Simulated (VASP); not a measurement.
# KCaCl3 (Pm-3m) in VASP: further runs, part 2 of 2

VASP 6.6.1.

### 5 Single point, PBEsol

This run uses another cell than the first one, of 33.89 Å³/atom.

File INCAR:

```
ALGO = Normal
EDIFF = 1E-6
ENCUT = 520
GGA = PS
ISIF = 2
ISMEAR = 1
LASPH = True
LCHARG = True
LELF = True
LREAL = False
LVHAR = True
LWAVE = False
NBANDS = 28
NELM = 60
PREC = Accurate
SIGMA = 0.05
```

File KPOINTS:

```
k-points
0
Gamma
  4 4 4
```

File POSCAR:

```
KCaCl3
1.0
    5.5336767587      0.0000000000      0.0000000000
    0.0000000000      5.5336767587      0.0000000000
    0.0000000000      0.0000000000      5.5336767587
K Ca Cl
1 1 3
Direct
    0.0000000000      0.0000000000      0.0000000000
    0.5000000000      0.5000000000      0.5000000000
    0.0000000000      0.5000000000      0.5000000000
    0.5000000000      0.0000000000      0.5000000000
    0.5000000000      0.5000000000      0.0000000000
```

Potentials or basis: VASP PAW PBE potentials, release 64 (K_sv, Ca_sv, Cl).

On the command line:

```console
$ cat potpaw_PBE.64/K_sv/POTCAR potpaw_PBE.64/Ca_sv/POTCAR potpaw_PBE.64/Cl/POTCAR > POTCAR
$ mpirun -np 1 vasp_std > vasp.out
```

OUTCAR:

```text
EDIFF = 1E-6
   ENCUT = 520
   GGA = PS
   ISIF = 2
   ISMEAR = 1
   LASPH = True
   LREAL = False
   NELM = 60
   PREC = Accurate

 ion  position               nearest neighbor table
   1  0.000  0.000  0.000-
   2  0.500  0.500  0.500-   3 2.77   4 2.77   5 2.77   5 2.77   4 2.77   3 2.77
   3  0.000  0.500  0.500-   2 2.77   2 2.77
   4  0.500  0.000  0.500-   2 2.77   2 2.77
   5  0.500  0.500  0.000-   2 2.77   2 2.77

  LATTYP: Found a simple cubic cell.
 ALAT       =     5.5336767587

  Lattice vectors:

 A1 = (   5.5336767587,   0.0000000000,   0.0000000000)
 A2 = (   0.0000000000,   5.5336767587,   0.0000000000)
 A3 = (   0.0000000000,   0.0000000000,   5.5336767587)

Analysis of symmetry for initial positions (statically):
=====================================================================
 Subroutine PRICEL returns:
 Original cell was already a primitive cell.

 Routine SETGRP: Setting up the symmetry group for a
 simple cubic supercell.

 Subroutine GETGRP returns: Found 48 space group operations
 (whereof 48 operations were pure point group operations)
 out of a pool of 48 trial point group operations.

The static configuration has the point symmetry O_h .

Analysis of symmetry for dynamics (positions and initial velocities):
=====================================================================
 Subroutine PRICEL returns:
 Original cell was already a primitive cell.

 Routine SETGRP: Setting up the symmetry group for a
 simple cubic supercell.

 Subroutine GETGRP returns: Found 48 space group operations
 (whereof 48 operations were pure point group operations)
 out of a pool of 48 trial point group operations.

The dynamic configuration has the point symmetry O_h .

 Subroutine INISYM returns: Found 48 space group operations
 (whereof 48 operations are pure point group operations),
 and found     1 'primitive' translations

----------------------------------------------------------------------------------------

                                     Primitive cell

  volume of cell :     169.4499

  direct lattice vectors                    reciprocal lattice vectors
     5.533676759  0.000000000  0.000000000     0.180711676  0.000000000  0.000000000
     0.000000000  5.533676759  0.000000000     0.000000000  0.180711676  0.000000000
     0.000000000  0.000000000  5.533676759     0.000000000  0.000000000  0.180711676

  length of vectors
     5.533676759  5.533676759  5.533676759     0.180711676  0.180711676  0.180711676

  position of ions in fractional coordinates (direct lattice)
     0.000000000  0.000000000  0.000000000
     0.500000000  0.500000000  0.500000000
     0.000000000  0.500000000  0.500000000
     0.500000000  0.000000000  0.500000000
     0.500000000  0.500000000  0.000000000

  ion indices of the primitive-cell ions
   primitive index   ion index
                 1           1
                 2           2
                 3           3
                 4           4
                 5           5

----------------------------------------------------------------------------------------

[... 23 lines left out ...]

 Following reciprocal coordinates:
            Coordinates               Weight
  0.000000  0.000000  0.000000      1.000000
  0.250000  0.000000  0.000000      6.000000
  0.500000  0.000000  0.000000      3.000000
  0.250000  0.250000  0.000000     12.000000
  0.500000  0.250000  0.000000     12.000000
  0.500000  0.500000  0.000000      3.000000
  0.250000  0.250000  0.250000      8.000000
  0.500000  0.250000  0.250000     12.000000
  0.500000  0.500000  0.250000      6.000000
  0.500000  0.500000  0.500000      1.000000
   k-points           NKPTS =     10   k-points in BZ     NKDIM =     10   number of bands    NBANDS=     28
   number of dos      NEDOS =    301   number of ions     NIONS =      5
   total plane-waves  NPLWV =  74088
   dimension x,y,z NGX =    42 NGY =   42 NGZ =   42
   dimension x,y,z NGXF=    84 NGYF=   84 NGZF=   84
   ions per type =               1   1   3
   NGX,Y,Z   is equivalent  to a cutoff of  12.62, 12.62, 12.62 a.u.
   NGXF,Y,Z  is equivalent  to a cutoff of  25.24, 25.24, 25.24 a.u.
 SYSTEM =  unknown system
   PREC   = accura    normal or accurate (medium, high low for compatibility)
   ISTART =      0    job   : 0-new  1-cont  2-samecut
   ICHARG =      2    charge: 1-file 2-atom 10-const
   ISPIN  =      1    spin polarized calculation?
   LNONCOLLINEAR =      F non collinear calculations
   LSORBIT =      F    spin-orbit coupling
   LASPH  =      T    aspherical Exc in radial PAW
   ENCUT  =  520.0 eV  38.22 Ry    6.18 a.u.  10.29 10.29 10.29*2*pi/ulx,y,z
   NELM   =     60;   NELMIN=  2; NELMDL= -5     # of ELM steps
   EDIFF  = 0.1E-05   stopping-criterion for ELM
   LREAL  =      F    real-space projection
   EDIFFG = 0.1E-04   stopping-criterion for IOM
   NSW    =      0    number of steps for IOM
   IBRION =     -1    ionic relax: 0-MD 1-quasi-New 2-CG
   NFREE  =      0    steps in history (QN), initial steepest desc. (CG)
   ISIF   =      2    stress and relaxation
   ISYM   =      2    0-nonsym 1-usesym 2-fastsym
   POTIM  = 0.5000    time-step for ionic-motion
   TEBEG  =    0.0;   TEEND  =   0.0 temperature during run
   PSTRESS=    0.0 pullay stress
   NELECT =      40.0000    total number of electrons
   NUPDOWN=      -1.0000    fix difference up-down
   EMIN   =  10.00;   EMAX   =-10.00  energy-range for DOS
   EFERMI =   0.00;   METHOD = LEGACY
   ISMEAR =     1;   SIGMA  =   0.05  broadening in eV -4-tet -1-fermi 0-gaus
   EFERMI_NEDOS =   21; number of points for ismear=-14 and -15
   IALGO  =     38    algorithm
   IMIX   =      4    mixing-type and parameters
     AMIX     =   0.40;   BMIX     =  1.00
     AMIX_MAG =   1.60;   BMIX_MAG =  1.00
  volume/ion in A,a.u.               =      33.89       228.70
  Fermi-wavevector in a.u.,A,eV,Ry     =   1.011768  1.911965 13.927943  1.023675
  Thomas-Fermi vector in A             =   2.144838
   LORBIT       =      0    0 simple, 1 ext, 2 COOP (PROOUT), +10 PAW based schemes
   GGA     = PS    functional components
   LHFCALC =     F    Hartree Fock is set to
   AEXX    =    0.0000 exact exchange contribution
   IVDW    =     0    specifies the selected vdW correction
   LEPSILON=     F    determine dielectric tensor
   LRPA    =     F    only Hartree local field effects (RPA)
 non-spin polarized calculation
 Methfessel and Paxton  Order N= 1 SIGMA  =   0.05
  energy-cutoff  :      520.00
  volume of cell :      169.45
 maximum number of plane-waves:      4632
 NGX is ok and might be reduce to    42
   NGX = 21   NGY = 21   NGZ = 21

 number of electron      39.9999979 magnetization

 Free energy of the ion-electron system (eV)
  ---------------------------------------------------
  ext. energy  EPLUGINS =         0.00000000
  ---------------------------------------------------
  free energy    TOTEN  =       -20.06240392 eV

  energy without entropy =      -20.06295477  energy(sigma->0) =      -20.06258753

 E-fermi :  -1.4975     XC(G=0):  -7.3878

 val. band max:       -1.5356580802   @ k =   0.5000   0.5000   0.5000
 cond. band min:       2.9541095521   @ k =   0.0000   0.0000   0.0000
 fundamental gap:      4.4897676322
 Fermi energy:        -1.4974862787

 k-point     1 :       0.0000    0.0000    0.0000
  band No.  band energies     occupation
      1     -39.8067      2.00000
      2     -29.9008      2.00000
      3     -20.9103      2.00000
      4     -20.9103      2.00000
      5     -20.9103      2.00000
      6     -14.2293      2.00000
[... 299 lines left out ...]
     27       5.6159      0.00000
     28       7.3127      0.00000

------------------------ aborting loop because EDIFF is reached ----------------------------------------

  FORCE on cell =-STRESS in cart. coord.  units (eV):
  Direction    XX          YY          ZZ          XY          YZ          ZX
  --------------------------------------------------------------------------------------
  -------------------------------------------------------------------------------------
  Total       -2.6456342     -2.6456342     -2.6456342      0.0000000      0.0000000     -0.0000000
  in kB      -25.0149144    -25.0149144    -25.0149144      0.0000000      0.0000000     -0.0000000
  external PRESSURE =     -25.0149144 kB  Pullay stress =       0.0000000 kB

 VOLUME and BASIS-vectors are now :
 -----------------------------------------------------------------------------
  energy-cutoff  :      520.00
  volume of cell :      169.45
      direct lattice vectors                 reciprocal lattice vectors
     5.533676759  0.000000000  0.000000000     0.180711676  0.000000000  0.000000000
     0.000000000  5.533676759  0.000000000     0.000000000  0.180711676  0.000000000
     0.000000000  0.000000000  5.533676759     0.000000000  0.000000000  0.180711676

 POSITION                                       TOTAL-FORCE (eV/Angst)
 -----------------------------------------------------------------------------------
      0.00000      0.00000      0.00000         0.000000      0.000000      0.000000
      2.76684      2.76684      2.76684         0.000000      0.000000      0.000000
      0.00000      2.76684      2.76684         0.000000      0.000000      0.000000
      2.76684      0.00000      2.76684         0.000000      0.000000      0.000000
      2.76684      2.76684      0.00000         0.000000      0.000000      0.000000
 -----------------------------------------------------------------------------------
    total drift:                                0.000000     -0.000000     -0.000000

  FREE ENERGIE OF THE ION-ELECTRON SYSTEM (eV)
  ---------------------------------------------------
  free  energy   TOTEN  =       -20.0624039161 eV

  energy  without entropy=      -20.0629547694  energy(sigma->0) =      -20.06258753
```

OSZICAR:

```text
N       E                     dE             d eps       ncg     rms          rms(c)
DAV:   1     0.334372807830E+03    0.33437E+03   -0.18051E+04   560   0.126E+03
DAV:   2     0.793729955982E+01   -0.32644E+03   -0.31831E+03   712   0.315E+02
DAV:   3    -0.197226913541E+02   -0.27660E+02   -0.27555E+02   800   0.859E+01
DAV:   4    -0.205988275841E+02   -0.87614E+00   -0.87349E+00  1000   0.142E+01
DAV:   5    -0.206321037488E+02   -0.33276E-01   -0.33274E-01   832   0.150E+00    0.505E+00
DAV:   6    -0.201404340498E+02    0.49167E+00   -0.99927E-01   640   0.370E+00    0.337E+00
DAV:   7    -0.200670102771E+02    0.73424E-01   -0.29974E-01   840   0.229E+00    0.159E+00
DAV:   8    -0.200618619935E+02    0.51483E-02   -0.54151E-02   852   0.132E+00    0.266E-01
DAV:   9    -0.200622122629E+02   -0.35027E-03   -0.80726E-03   788   0.464E-01    0.135E-01
DAV:  10    -0.200623874836E+02   -0.17522E-03   -0.14977E-03   736   0.208E-01    0.402E-02
DAV:  11    -0.200623991668E+02   -0.11683E-04   -0.17401E-04   876   0.790E-02    0.163E-02
DAV:  12    -0.200624016702E+02   -0.25034E-05   -0.18114E-05   824   0.220E-02    0.601E-03
DAV:  13    -0.200624037524E+02   -0.20822E-05   -0.33856E-06   616   0.111E-02    0.937E-04
DAV:  14    -0.200624039161E+02   -0.16376E-06   -0.24602E-07   456   0.271E-03
   1 F= -.20062404E+02 E0= -.20062588E+02  d E =0.550853E-03
```

It took 63 s on 1 thread of Intel Xeon Platinum 8259CL at 2.50GHz (Skylake/Cascade Lake), shared host; peak memory 0.27 GiB.

Results:

```
Free energy            : -20.0624 eV
Pressure               : -2.5 GPa
Band gap on the k mesh : 4.49 eV (least direct gap 4.77 eV)
```

Levels at points of the mesh, in eV from the valence-band top:
| k point | band 18 | band 19 | band 20 | band 21 | band 22 | band 23 |
| --- | --- | --- | --- | --- | --- | --- |
| (0.00, 0.00, 0.00) | -0.28 | -0.28 | -0.28 | 4.49 | 5.52 | 5.52 |
| (0.50, 0.00, 0.00) | -0.56 | -0.35 | -0.35 | 5.65 | 6.18 | 6.24 |
| (0.50, 0.50, 0.00) | -0.72 | -0.72 | -0.01 | 6.48 | 6.48 | 6.70 |
| (0.50, 0.50, 0.50) | 0.00 | 0.00 | 0.00 | 6.19 | 7.15 | 7.15 |

Caveat: the PAW data sets were made with another functional, which shifts forces and pressure a little. A k mesh can miss the band edges.

### 6 The runs side by side

| cell | gap on the mesh (eV) | pressure (GPa) |
| --- | --- | --- |
| a = 5.394 Å, 5 atoms | 4.65 | -1.1 |
| a = 5.441 Å, 5 atoms | 4.59 | -1.7 |
| a = 5.488 Å, 5 atoms | 4.54 | -2.1 |
| a = 5.534 Å, 5 atoms | 4.49 | -2.5 |

Alike in all rows: task single point; level PBEsol; potentials or basis VASP PAW PBE potentials, release 64 (K_sv, Ca_sv, Cl); no spin polarisation; k mesh 4 × 4 × 4; cutoff (eV) 520; smearing methfessel-paxton 0.05 eV.

Caveats: the PAW data sets were made with another functional, which shifts forces and pressure a little.

Absolute energies hang on the potentials; compare differences alone.
